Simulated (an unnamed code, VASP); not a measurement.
## SnSb (Stistaite): VASP beside the unnamed code

Wanted: the spread between two codes on one cell, functional and k mesh. The cell is taken from a series of runs on this material, whose earlier steps may have relaxed, scaled, displaced or heated it; both programs get it as it stands.

Method: plane waves, with VASP 6.6.1 beside it; PBEsol, spin-orbit coupling, in the unnamed code.

## Step 1: Set-up

The structure is cubic, space group Fm-3m (No. 225). Conventional cell: a = 6.086 Å, b = 6.086 Å, c = 6.086 Å, α = 90.00°, β = 90.00°, γ = 90.00°. Sn has 6 Sb at 3.04 Å nearest. Nearest to Sb lie 6 Sn at 3.04 Å. Farther neighbours are not listed. That group holds within 0.01 Å; judged at 0.001 Å it is R-3m (No. 166).

Coordinates:

```xyz
2
Lattice="2.1511 1.2420 3.5158 -2.1511 1.2420 3.5158 0.0000 -2.4839 3.5158" Properties=species:S:1:pos:R:3 pbc="T T T"
Sn    0.0000    0.0000    0.0000
Sb    0.0000    0.0000    5.2737
```

## Step 2: VASP: relaxation of cell and atoms, PBEsol, spin-orbit coupling

The relaxed volume is the usual yardstick between codes: in a stiff, nearly cubic crystal its relative difference is about their pressure difference at one cell divided by the bulk modulus.

Lines of VASP's logs that name or quote its potential files are left out.

Input file INCAR:

```
SYSTEM = SnSb
PREC = Accurate
ENCUT = 500
EDIFF = 1E-07
NELM = 200
ISMEAR = -1
SIGMA = 0.15
LREAL = .FALSE.
ALGO = Normal
GGA = PS
LNONCOLLINEAR = .TRUE.
MAGMOM = 0 0 0 0 0 0
NBANDS = 30
GGA_COMPAT = .FALSE.
LASPH = .TRUE.
LSORBIT = .TRUE.
LORBIT = 11
LWAVE = .FALSE.
LCHARG = .FALSE.
ISIF = 3
IBRION = 2
NSW = 80
EDIFFG = -0.005
NELMIN = 4
KPAR = 2
```

Input file POSCAR:

```
SnSb
1.0
    2.1511460000      1.2419650000      3.5157680000
   -2.1511460000      1.2419650000      3.5157680000
    0.0000000000     -2.4839300000      3.5157680000
Sn Sb
1 1
Direct
    0.0000000000      0.0000000000      0.0000000000
    0.5000000948      0.5000000948      0.5000000948
```

Input file KPOINTS:

```
Automatic mesh
0
Gamma
12 12 12
0 0 0
```

The projector-augmented-wave data sets are Sn_d and Sb (PBE family, release 64).

Started as:

```
> mpirun -np 2 vasp_ncl
```

Numbers of over 12 decimals in the logs are rounded to 6 here.

Log:

```text
[banner, memory and clock lines left out]
running    2 mpi-ranks, on    1 nodes
 distrk:  each k-point on    1 cores,    2 groups
 distr:  one band on    1 cores,    1 groups

 POSCAR found type information on POSCAR SnSb
 POSCAR found :  2 types and       2 ions
|                                                                             |
|               ----> ADVICE to this user running VASP <----                  |
|                                                                             |
|     You enforced a specific xc type in the INCAR file but a different       |
|     [... a line on the potential file left out ...]
|     I HOPE YOU KNOW WHAT YOU ARE DOING!                                     |
|                                                                             |

 LDA part: xc-table for (Slater+PW92), standard interpolation
 POSCAR, INCAR and KPOINTS ok, starting setup
 FFT: planning ... GRIDC
 FFT: planning ... GRID_SOFT
 FFT: planning ... GRID
 WAVECAR not read
 entering main loop
       N       E                     dE             d eps       ncg     rms          rms(c)
DAV:   1     0.161672844882E+03    0.16167E+03   -0.83447E+03 11706   0.148E+03
DAV:   2     0.113072010360E+02   -0.15037E+03   -0.14588E+03 11716   0.427E+02
DAV:   3    -0.821803371020E+01   -0.19525E+02   -0.19166E+02 13738   0.133E+02
DAV:   4    -0.901994974506E+01   -0.80192E+00   -0.79945E+00 13308   0.294E+01
DAV:   5    -0.904781196467E+01   -0.27862E-01   -0.27860E-01 15792   0.552E+00    0.306E+00
DAV:   6    -0.902299590712E+01    0.24816E-01   -0.45882E-02 15216   0.299E+00    0.176E+00
DAV:   7    -0.901941674717E+01    0.35792E-02   -0.11468E-02 14544   0.115E+00    0.108E+00
DAV:   8    -0.901890270725E+01    0.51404E-03   -0.68711E-04 17372   0.277E-01    0.233E-01
DAV:   9    -0.901876913018E+01    0.13358E-03   -0.47330E-04 14868   0.283E-01    0.427E-02
DAV:  10    -0.901877343006E+01   -0.42999E-05   -0.41761E-05 12794   0.450E-02    0.159E-02
DAV:  11    -0.901877464087E+01   -0.12108E-05   -0.23197E-06 13290   0.116E-02    0.959E-03
DAV:  12    -0.901877488251E+01   -0.24164E-06   -0.39667E-07 11170   0.604E-03    0.282E-03
DAV:  13    -0.901877465463E+01    0.22788E-06   -0.51034E-08  9010   0.203E-03    0.851E-04
DAV:  14    -0.901877456338E+01    0.91246E-07   -0.10648E-08  7200   0.166E-03
   1 F= -.90187746E+01 E0= -.89822932E+01  d E =-.901877E+01  mag=    -0.0000     0.0000     0.0000
 curvature:   0.00 expect dE= 0.000E+00 dE for cont linesearch  0.000E+00
 trial: gam= 0.00000 g(F)=  0.433E-44 g(S)=  0.886E-03 ort = 0.000E+00 (trialstep = 0.100E+01)
 search vector abs. value=  0.886E-03
 bond charge predicted
       N       E                     dE             d eps       ncg     rms          rms(c)
DAV:   1    -0.902892460211E+01   -0.10150E-01   -0.21652E-01 14238   0.765E+00    0.537E-01
DAV:   2    -0.902107817819E+01    0.78464E-02   -0.13308E-02 14188   0.196E+00    0.246E-01
DAV:   3    -0.901908123621E+01    0.19969E-02   -0.55156E-03 14386   0.119E+00    0.422E-02
DAV:   4    -0.901902558400E+01    0.55652E-04   -0.23122E-04 12622   0.176E-01    0.235E-02
DAV:   5    -0.901900855860E+01    0.17025E-04   -0.13149E-05 14864   0.339E-02    0.125E-02
DAV:   6    -0.901899597958E+01    0.12579E-04   -0.44685E-06 15776   0.215E-02    0.297E-03
DAV:   7    -0.901899496082E+01    0.10188E-05   -0.12237E-06 13694   0.178E-02    0.117E-03
DAV:   8    -0.901899497194E+01   -0.11113E-07   -0.69198E-08  7272   0.313E-03
   2 F= -.90189950E+01 E0= -.89821140E+01  d E =-.220409E-03  mag=    -0.0000     0.0000     0.0000
 trial-energy change:   -0.000220  1 .order   -0.000234   -0.000886    0.000419
 step:   0.6655(harm=  0.6791)  dis= 0.00000  next Energy=    -9.019066 (dE=-0.291E-03)
 bond charge predicted
       N       E                     dE             d eps       ncg     rms          rms(c)
DAV:   1    -0.902017858559E+01   -0.11836E-02   -0.23987E-02 14226   0.251E+00    0.180E-01
DAV:   2    -0.901929226622E+01    0.88632E-03   -0.15111E-03 14134   0.662E-01    0.821E-02
DAV:   3    -0.901907215495E+01    0.22011E-03   -0.60548E-04 14294   0.396E-01    0.142E-02
DAV:   4    -0.901906804639E+01    0.41086E-05   -0.25588E-05 12494   0.581E-02    0.788E-03
DAV:   5    -0.901906704548E+01    0.10009E-05   -0.13965E-06 14738   0.110E-02    0.426E-03
DAV:   6    -0.901906669585E+01    0.34963E-06   -0.50714E-07 15566   0.730E-03    0.964E-04
DAV:   7    -0.901906681949E+01   -0.12364E-06   -0.11261E-07  8446   0.542E-03    0.370E-04
DAV:   8    -0.901906681502E+01    0.44697E-08   -0.97301E-09  6678   0.120E-03
   3 F= -.90190668E+01 E0= -.89823207E+01  d E =-.292252E-03  mag=     0.0000     0.0000    -0.0000
 curvature:  -0.34 expect dE=-0.219E-06 dE for cont linesearch -0.163E-07
 trial: gam=-0.00665 g(F)=  0.216E-42 g(S)=  0.645E-06 ort = 0.654E-05 (trialstep = 0.933E+00)
 search vector abs. value=  0.597E-06
 reached required accuracy - stopping structural energy minimisation
```

From OUTCAR (step 2):

```text
ion  position               nearest neighbor table
   1  0.000  0.000  0.000-   2 3.04   2 3.04   2 3.04   2 3.04   2 3.04   2 3.04
   2  0.500  0.500  0.500-   1 3.04   1 3.04   1 3.04   1 3.04   1 3.04   1 3.04

  LATTYP: Found a trigonal (rhomboedric) cell.
 ALAT       =     4.3047103043
 COS(alpha) =     0.5005614835

 Subroutine GETGRP returns: Found 12 space group operations
 (whereof 12 operations were pure point group operations)

The static configuration has the point symmetry D_3d.

 Found    189 irreducible k-points:

   k-points           NKPTS =    189   k-points in BZ     NKDIM =    189   number of bands    NBANDS=     30

   dimension x,y,z NGX =    32 NGY =   32 NGZ =   32
   dimension x,y,z NGXF=    64 NGYF=   64 NGZF=   64

   ENCUT  =  500.0 eV  36.75 Ry    6.06 a.u.   7.85  7.85  7.85*2*pi/ulx,y,z

   NELECT =      19.0000    total number of electrons

 k-points in reciprocal lattice and weights: Automatic mesh
   0.00000000  0.00000000  0.00000000       0.001
   0.08333333 -0.00000000  0.00000000       0.003
   0.16666667 -0.00000000  0.00000000       0.003
   0.25000000 -0.00000000  0.00000000       0.003
   0.33333333 -0.00000000 -0.00000000       0.003
   0.41666667 -0.00000000  0.00000000       0.003
   0.50000000 -0.00000000  0.00000000       0.002
   0.08333333  0.08333333 -0.00000000       0.003
   0.16666667  0.08333333  0.00000000       0.007
[...]
-0.41666667  0.50000000  0.41666667       0.003
   0.50000000  0.50000000  0.50000000       0.001

 average (electrostatic) potential at core
       1 -99.3923       2 -84.9306

 E-fermi :   7.3554

 k-point     1 :       0.0000    0.0000    0.0000
  band No.  band energies     occupation
    ...
     16       6.0515      0.99983
     17       6.7923      0.97711
     18       6.7923      0.97711
     19       6.7983      0.97619
     20       6.7983      0.97619
     21      11.4102      0.00000
     22      11.4102      0.00000
     23      12.2150      0.00000
     24      12.2150      0.00000
     25      12.2168      0.00000
    ...

 k-point     2 :       0.0833   -0.0000    0.0000
  band No.  band energies     occupation
    ...
     16       6.2100      0.99952
     17       6.8010      0.97577
     18       6.8010      0.97577
     19       7.1735      0.77073
     20       7.1735      0.77073
     21      11.0768      0.00000
     22      11.0768      0.00000
     23      11.7658      0.00000
     24      11.7658      0.00000
     25      11.8303      0.00000
    ...

 k-point     3 :       0.1667   -0.0000    0.0000
  band No.  band energies     occupation
    ...
     14       3.1599      1.00000
     15       6.3093      0.99906
     16       6.3093      0.99906
     17       6.8318      0.97042
     18       6.8318      0.97042
     19       7.7601      0.06310
     20       7.7601      0.06310
     21      10.3520      0.00000
     22      10.3520      0.00000
     23      10.9057      0.00000
    ...

  Total        0.0027770      0.0027770     -0.0033638      0.0000000     -0.0000000      0.0000000
  in kB        0.0785266      0.0785266     -0.0951212      0.0000000     -0.0000000      0.0000000
  external PRESSURE =       0.0206440 kB  Pullay stress =       0.0000000 kB

  energy-cutoff  :      500.00
  volume of cell :       56.66
      direct lattice vectors                 reciprocal lattice vectors
     2.155046576  1.244217000  3.521746002     0.232013547  0.133953054  0.094650021
    -2.155046576  1.244217000  3.521746002    -0.232013547  0.133953054  0.094650021
    -0.000000000 -2.488434000  3.521746002     0.000000000 -0.267906108  0.094650021

 POSITION                                       TOTAL-FORCE (eV/Angst)
 -----------------------------------------------------------------------------------
     -0.00000      0.00000      0.00000        -0.000000     -0.000000     -0.000000
     -0.00000      0.00000      5.28262         0.000000      0.000000      0.000000
 -----------------------------------------------------------------------------------
    total drift:                                0.000000     -0.000000     -0.000104

  FREE ENERGIE OF THE ION-ELECTRON SYSTEM (eV)
  ---------------------------------------------------
  free  energy   TOTEN  =        -9.0190668150 eV

  energy  without entropy=       -8.9455745834  energy(sigma->0) =       -8.98232070

 reached required accuracy - stopping structural energy minimisation

 Spin-Orbit-Coupling matrix elements
 Ion:    1  E_soc:     -0.1050127
 Ion:    2  E_soc:     -0.1408205

 total charge
# of ion       s       p       d       tot
------------------------------------------
    1        1.236   0.974   9.991  12.200
    2        1.187   1.205   0.032   2.423
--------------------------------------------------
tot          2.423   2.178  10.022  14.623

 magnetization (x)
# of ion       s       p       d       tot
------------------------------------------
    1        0.000   0.000   0.000   0.000
    2        0.000   0.000  -0.000   0.000
--------------------------------------------------
tot          0.000   0.000   0.000   0.000

 magnetization (y)
# of ion       s       p       d       tot
------------------------------------------
    1        0.000   0.000   0.000   0.000
    2        0.000   0.000   0.000   0.000
--------------------------------------------------
tot          0.000   0.000   0.000   0.000

 magnetization (z)
# of ion       s       p       d       tot
------------------------------------------
    1        0.000   0.000   0.000   0.000
    2        0.000   0.000   0.000   0.000
--------------------------------------------------
tot          0.000   0.000   0.000   0.000

[... 3 further parts left out ...]
```

This run has no spin polarisation. Its electron count is odd, so without a moment it is a metal by construction. The run keeps the 12 symmetry operations of its start, so it cannot find a distortion of lower symmetry.

(Continued in part 2 of 2.)

[Lines on the potential files, build, host, timing and source positions are cut from VASP's logs without a mark.]

[Logs are printed without paths, hosts, clocks, repeated set-up lines and the standing remarks that a program may print on its own settings, such as how far it seeks lower states.]

[Hosts, paths, dates, database ids (printed as entryN), source tags and the programs' standing remarks are cut or masked in the printed files.]

[VASP runs that did not converge can be left out without a line of their own.]
